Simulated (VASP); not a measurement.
# CaMg (Pm-3m) in VASP: notebook, part 2 of 2

VASP 6.6.1.

## (3) Single point, r2SCAN

This run uses another cell than the first one, of 32.62 Å³/atom.

Input file POSCAR:

```
CaMg
1.0
    4.0257116908      0.0000000000      0.0000000000
    0.0000000000      4.0257116908      0.0000000000
    0.0000000000      0.0000000000      4.0257116908
Ca Mg
1 1
Direct
    0.0000000000      0.0000000000      0.0000000000
    0.5000000000      0.5000000000      0.5000000000
```

Input file INCAR.step1:

```
PREC = Accurate
ENCUT = 520
ISMEAR = 0
SIGMA = 0.1
LREAL = False
LASPH = True
NELM = 100
NBANDS = 13
GGA = PE
ALGO = Normal
EDIFF = 1E-4
LWAVE = True
LCHARG = False
```

Input file INCAR.step2:

```
PREC = Accurate
ENCUT = 520
EDIFF = 1E-7
ISMEAR = 0
SIGMA = 0.1
LREAL = False
LASPH = True
NELM = 100
ALGO = Normal
ISIF = 2
LWAVE = False
LCHARG = False
METAGGA = R2SCAN
LMIXTAU = True
NBANDS = 13
ISTART = 1
```

Input file KPOINTS:

```
Automatic mesh
0
Gamma
  10 10 10
```

Potentials or basis: VASP PAW PBE potentials, release 64 (Ca_sv, Mg).

Launch:

```sh
$ cat potpaw_PBE.64/Ca_sv/POTCAR potpaw_PBE.64/Mg/POTCAR > POTCAR
$ cp INCAR.step1 INCAR
$ mpirun -np 1 vasp_std > vasp.out
$ cp INCAR.step2 INCAR
$ mpirun -np 1 vasp_std > vasp.out
```

OUTCAR:

```text
PREC = Accurate
   ENCUT = 520
   EDIFF = 1E-7
   ISMEAR = 0
   LREAL = False
   LASPH = True
   NELM = 100
   ISIF = 2
   METAGGA = R2SCAN
   ISTART = 1

 ion  position               nearest neighbor table
   1  0.000  0.000  0.000-
   2  0.500  0.500  0.500-

  LATTYP: Found a simple cubic cell.
 ALAT       =     4.0257116908

  Lattice vectors:

 A1 = (   4.0257116908,   0.0000000000,   0.0000000000)
 A2 = (   0.0000000000,   4.0257116908,   0.0000000000)
 A3 = (   0.0000000000,   0.0000000000,   4.0257116908)

Analysis of symmetry for initial positions (statically):
=====================================================================
 Subroutine PRICEL returns:
 Original cell was already a primitive cell.

 Routine SETGRP: Setting up the symmetry group for a
 simple cubic supercell.

 Subroutine GETGRP returns: Found 48 space group operations
 (whereof 48 operations were pure point group operations)
 out of a pool of 48 trial point group operations.

The static configuration has the point symmetry O_h .

Analysis of symmetry for dynamics (positions and initial velocities):
=====================================================================
 Subroutine PRICEL returns:
 Original cell was already a primitive cell.

 Routine SETGRP: Setting up the symmetry group for a
 simple cubic supercell.

 Subroutine GETGRP returns: Found 48 space group operations
 (whereof 48 operations were pure point group operations)
 out of a pool of 48 trial point group operations.

The dynamic configuration has the point symmetry O_h .

 Subroutine INISYM returns: Found 48 space group operations
 (whereof 48 operations are pure point group operations),
 and found     1 'primitive' translations

----------------------------------------------------------------------------------------

                                     Primitive cell

  volume of cell :      65.2421

  direct lattice vectors                    reciprocal lattice vectors
     4.025711691  0.000000000  0.000000000     0.248403283  0.000000000  0.000000000
     0.000000000  4.025711691  0.000000000     0.000000000  0.248403283  0.000000000
     0.000000000  0.000000000  4.025711691     0.000000000  0.000000000  0.248403283

  length of vectors
     4.025711691  4.025711691  4.025711691     0.248403283  0.248403283  0.248403283

  position of ions in fractional coordinates (direct lattice)
     0.000000000  0.000000000  0.000000000
     0.500000000  0.500000000  0.500000000

  ion indices of the primitive-cell ions
   primitive index   ion index
                 1           1
                 2           2

----------------------------------------------------------------------------------------

 KPOINTS: Automatic mesh

Automatic generation of k-mesh.
 Grid dimensions read from file:
 generate k-points for:   10   10   10

 Generating k-lattice:

  Cartesian coordinates                     Fractional coordinates (reciprocal lattice)
[... 21 lines left out ...]
  0.400000  0.000000  0.000000      6.000000
  0.500000  0.000000  0.000000      3.000000
[... 16 lines left out ...]
  0.200000  0.100000  0.100000     24.000000
  0.300000  0.100000  0.100000     24.000000
 [... further k-points ...]
   k-points           NKPTS =     56   k-points in BZ     NKDIM =     56   number of bands    NBANDS=     13
   number of dos      NEDOS =    301   number of ions     NIONS =      2
   total plane-waves  NPLWV =  27000
   dimension x,y,z NGX =    30 NGY =   30 NGZ =   30
   dimension x,y,z NGXF=    60 NGYF=   60 NGZF=   60
   ions per type =               1   1
   NGX,Y,Z   is equivalent  to a cutoff of  12.39, 12.39, 12.39 a.u.
   NGXF,Y,Z  is equivalent  to a cutoff of  24.78, 24.78, 24.78 a.u.
 SYSTEM =  unknown system
   PREC   = accura    normal or accurate (medium, high low for compatibility)
   ISTART =      1    job   : 0-new  1-cont  2-samecut
   ICHARG =      0    charge: 1-file 2-atom 10-const
   ISPIN  =      1    spin polarized calculation?
   LNONCOLLINEAR =      F non collinear calculations
   LSORBIT =      F    spin-orbit coupling
   LASPH  =      T    aspherical Exc in radial PAW
   ENCUT  =  520.0 eV  38.22 Ry    6.18 a.u.   7.49  7.49  7.49*2*pi/ulx,y,z
   NELM   =    100;   NELMIN=  2; NELMDL=  0     # of ELM steps
   EDIFF  = 0.1E-06   stopping-criterion for ELM
   LREAL  =      F    real-space projection
   EDIFFG = 0.1E-05   stopping-criterion for IOM
   NSW    =      0    number of steps for IOM
   IBRION =     -1    ionic relax: 0-MD 1-quasi-New 2-CG
   NFREE  =      0    steps in history (QN), initial steepest desc. (CG)
   ISIF   =      2    stress and relaxation
   ISYM   =      2    0-nonsym 1-usesym 2-fastsym
   POTIM  = 0.5000    time-step for ionic-motion
   TEBEG  =    0.0;   TEEND  =   0.0 temperature during run
   PSTRESS=    0.0 pullay stress
   NELECT =      12.0000    total number of electrons
   NUPDOWN=      -1.0000    fix difference up-down
   EMIN   =  10.00;   EMAX   =-10.00  energy-range for DOS
   EFERMI =   0.00;   METHOD = LEGACY
   ISMEAR =     0;   SIGMA  =   0.10  broadening in eV -4-tet -1-fermi 0-gaus
   EFERMI_NEDOS =   21; number of points for ismear=-14 and -15
   IALGO  =     38    algorithm
   IMIX   =      4    mixing-type and parameters
     AMIX     =   0.40;   BMIX     =  1.00
     AMIX_MAG =   1.60;   BMIX_MAG =  1.00
  volume/ion in A,a.u.               =      32.62       220.14
  Fermi-wavevector in a.u.,A,eV,Ry     =   0.931021  1.759374 11.793519  0.866799
  Thomas-Fermi vector in A             =   2.057470
   LORBIT       =      0    0 simple, 1 ext, 2 COOP (PROOUT), +10 PAW based schemes
   METAGGA = R2SCAN    functional components
   LHFCALC =     F    Hartree Fock is set to
   AEXX    =    0.0000 exact exchange contribution
   IVDW    =     0    specifies the selected vdW correction
   LEPSILON=     F    determine dielectric tensor
   LRPA    =     F    only Hartree local field effects (RPA)
 non-spin polarized calculation
 Gauss-broadening in eV      SIGMA  =   0.10
  energy-cutoff  :      520.00
  volume of cell :       65.24
 maximum number of plane-waves:      1791
 NGX is ok and might be reduce to    30
   NGX = 15   NGY = 15   NGZ = 15

 number of electron      11.9999997 magnetization

 Free energy of the ion-electron system (eV)
  ---------------------------------------------------
  ext. energy  EPLUGINS =         0.00000000
  ---------------------------------------------------
  free energy    TOTEN  =       -11.33242285 eV

  energy without entropy =      -11.32164701  energy(sigma->0) =      -11.32703493

 E-fermi :   1.9705     XC(G=0):  -8.5204

 val. band max:        1.9703109254   @ k =   0.5000   0.4000   0.2000
 cond. band min:       1.9764261998   @ k =   0.3000   0.3000   0.0000
 fundamental gap:      0.0061152744
 Fermi energy:         1.9704602959

 k-point     1 :       0.0000    0.0000    0.0000
  band No.  band energies     occupation
      1     -41.3879      2.00000
      2     -21.4788      2.00000
      3     -21.4788      2.00000
      4     -21.4788      2.00000
      5      -3.3412      2.00000
      6       3.2295      0.00000
      7       3.2295      0.00000
      8       6.1145      0.00000
      9       6.1145      0.00000
     10       6.1145      0.00000
     11       6.1320      0.00000
     12       6.1320      0.00000
     13       6.1320      0.00000
[... 354 lines left out ...]
  band No.  band energies     occupation
      1     -41.3851      2.00000
      2     -21.5180      2.00000
      3     -21.4807      2.00000
      4     -21.4803      2.00000
      5      -2.2114      2.00000
      6       1.4440      2.00000
      7       3.4461      0.00000
      8       4.5283      0.00000
      9       4.7102      0.00000
     10       5.8376      0.00000
     11       6.4576      0.00000
     12       7.7802      0.00000
     13       7.9507      0.00000

 [... further k-points ...]

------------------------ aborting loop because EDIFF is reached ----------------------------------------

  FORCE on cell =-STRESS in cart. coord.  units (eV):
  Direction    XX          YY          ZZ          XY          YZ          ZX
  --------------------------------------------------------------------------------------
  -------------------------------------------------------------------------------------
  Total       -0.4050991     -0.4050991     -0.4050991      0.0000000      0.0000000      0.0000000
  in kB       -9.9481841     -9.9481841     -9.9481841      0.0000000      0.0000000      0.0000000
  external PRESSURE =      -9.9481841 kB  Pullay stress =       0.0000000 kB

 VOLUME and BASIS-vectors are now :
 -----------------------------------------------------------------------------
  energy-cutoff  :      520.00
  volume of cell :       65.24
      direct lattice vectors                 reciprocal lattice vectors
     4.025711691  0.000000000  0.000000000     0.248403283  0.000000000  0.000000000
     0.000000000  4.025711691  0.000000000     0.000000000  0.248403283  0.000000000
     0.000000000  0.000000000  4.025711691     0.000000000  0.000000000  0.248403283

 POSITION                                       TOTAL-FORCE (eV/Angst)
 -----------------------------------------------------------------------------------
      0.00000      0.00000      0.00000         0.000000      0.000000      0.000000
      2.01286      2.01286      2.01286         0.000000      0.000000      0.000000
 -----------------------------------------------------------------------------------
    total drift:                               -0.000000     -0.000000     -0.000000

  FREE ENERGIE OF THE ION-ELECTRON SYSTEM (eV)
  ---------------------------------------------------
  free  energy   TOTEN  =       -11.3324228470 eV

  energy  without entropy=      -11.3216470136  energy(sigma->0) =      -11.32703493
```

OUTCAR.step1:

```text
PREC = Accurate
   ENCUT = 520
   ISMEAR = 0
   LREAL = False
   LASPH = True
[... 606 lines left out ...]
      0.00000      0.00000      0.00000         0.000000      0.000000      0.000000
      2.01286      2.01286      2.01286         0.000000      0.000000      0.000000
 -----------------------------------------------------------------------------------
    total drift:                               -0.000000     -0.000000     -0.000000

  FREE ENERGIE OF THE ION-ELECTRON SYSTEM (eV)
  ---------------------------------------------------
  free  energy   TOTEN  =        -3.5994916028 eV

  energy  without entropy=       -3.5892129132  energy(sigma->0) =       -3.59435226
```

It took 75 s on 1 thread of AMD EPYC 9R45 (Zen 5), shared host; peak memory 0.18 GiB.

Results:

```yaml
Free_energy: -11.3324 eV
Pressure: -1.0 GPa
Band_gap_on_the_k_mesh: zero (bands 6 and 7 overlap by 1.67 eV)
```

Levels at points of the mesh, in eV from the Fermi level:
```csv
k point,band 4,band 5,band 6,band 7,band 8,band 9
"(0.00, 0.00, 0.00)",-23.45,-5.31,1.26,1.26,4.14,4.14
"(0.50, 0.00, 0.00)",-23.44,-3.08,-2.48,2.08,2.56,2.56
"(0.50, 0.50, 0.00)",-23.44,-1.83,-0.41,-0.41,0.49,3.17
"(0.50, 0.50, 0.50)",-23.50,-0.22,-0.22,-0.22,1.56,2.76
```

Caveat: the PAW data sets were made with another functional, which shifts forces and pressure a little.

## (4) Single point, r2SCAN

This run uses another cell than the first one, of 23.76 Å³/atom.

Input file POSCAR:

```
CaMg
1.0
    3.6223360137      0.0000000000      0.0000000000
    0.0000000000      3.6223360137      0.0000000000
    0.0000000000      0.0000000000      3.6223360137
Ca Mg
1 1
Direct
    0.0000000000      0.0000000000      0.0000000000
    0.5000000000      0.5000000000      0.5000000000
```

Input file INCAR.step1:

```
PREC     = Accurate       # precision mode
ENCUT    = 520            # plane-wave cutoff, eV
ISMEAR   = 0              # smearing method
SIGMA    = 0.1            # smearing width, eV
LREAL    = F              # projectors in reciprocal space
LASPH    = T              # aspherical terms in the spheres
NELM     = 100            # most SCF steps
NBANDS   = 13             # bands
GGA      = PE             # functional
ALGO     = Normal         # electronic algorithm
EDIFF    = 1E-4           # SCF threshold, eV
LWAVE    = T              # write WAVECAR
LCHARG   = F              # write CHGCAR
```

Input file INCAR.step2:

```
PREC     = Accurate       # precision mode
ENCUT    = 520            # plane-wave cutoff, eV
EDIFF    = 1E-6           # SCF threshold, eV
ISMEAR   = 0              # smearing method
SIGMA    = 0.1            # smearing width, eV
LREAL    = F              # projectors in reciprocal space
LASPH    = T              # aspherical terms in the spheres
NELM     = 100            # most SCF steps
ALGO     = Normal         # electronic algorithm
ISIF     = 2              # what is computed and relaxed
LWAVE    = F              # write WAVECAR
LCHARG   = F              # write CHGCAR
METAGGA  = R2SCAN         # meta-GGA
LMIXTAU  = T            
NBANDS   = 13             # bands
ISTART   = 1
```

Input file KPOINTS:

```
Automatic mesh
0
Gamma
  12 12 12
```

Launch:

```sh
$ cat potpaw_PBE.64/Ca_sv/POTCAR potpaw_PBE.64/Mg/POTCAR > POTCAR
$ cp INCAR.step1 INCAR
$ mpirun -np 1 vasp_std > vasp.out
$ cp INCAR.step2 INCAR
$ mpirun -np 1 vasp_std > vasp.out
```

It took 82 s on 1 thread of AMD EPYC 9R45 (Zen 5), shared host; peak memory 0.18 GiB.

It converged, with:

```yaml
Free_energy: -10.8730 eV
Pressure: 12.1 GPa
Band_gap_on_the_k_mesh: zero (bands 6 and 7 overlap by 1.64 eV)
```

Levels at points of the mesh, in eV from the Fermi level:
```
           k point  band 4  band 5  band 6  band 7  band 8  band 9
(0.00, 0.00, 0.00)  -22.64   -6.12    1.01    1.01    5.06    5.06
(0.50, 0.00, 0.00)  -22.62   -3.20   -2.84    2.15    2.94    2.94
(0.50, 0.50, 0.00)  -22.60   -2.17   -0.19   -0.19    0.64    3.61
(0.50, 0.50, 0.50)  -22.78   -0.62   -0.62   -0.62    3.00    3.77
```

Caveat: the cell stands under pressure; the PAW data sets were made with another functional, which shifts forces and pressure a little.

## (5) Summary

| cell | k mesh | gap on the mesh (eV) | pressure (GPa) |
| --- | --- | --- | --- |
| a = 3.429 Å, 2 atoms | 12 × 12 × 12 | none | 25.1 |
| a = 4.026 Å, 2 atoms | 10 × 10 × 10 | none | -1.0 |
| a = 3.622 Å, 2 atoms | 12 × 12 × 12 | none | 12.1 |

Alike in all rows: task single point; level r2SCAN; potentials or basis VASP PAW PBE potentials, release 64 (Ca_sv, Mg); no spin polarisation; cutoff (eV) 520; smearing gaussian 0.1 eV.

Caveats: the PAW data sets were made with another functional, which shifts forces and pressure a little; the cell stands under pressure (at least some runs).

Total energies depend on the potentials used, so only differences within one code and one set of settings carry meaning.

The gap in the log of VASP goes by the Fermi energy; the results here count the filled bands.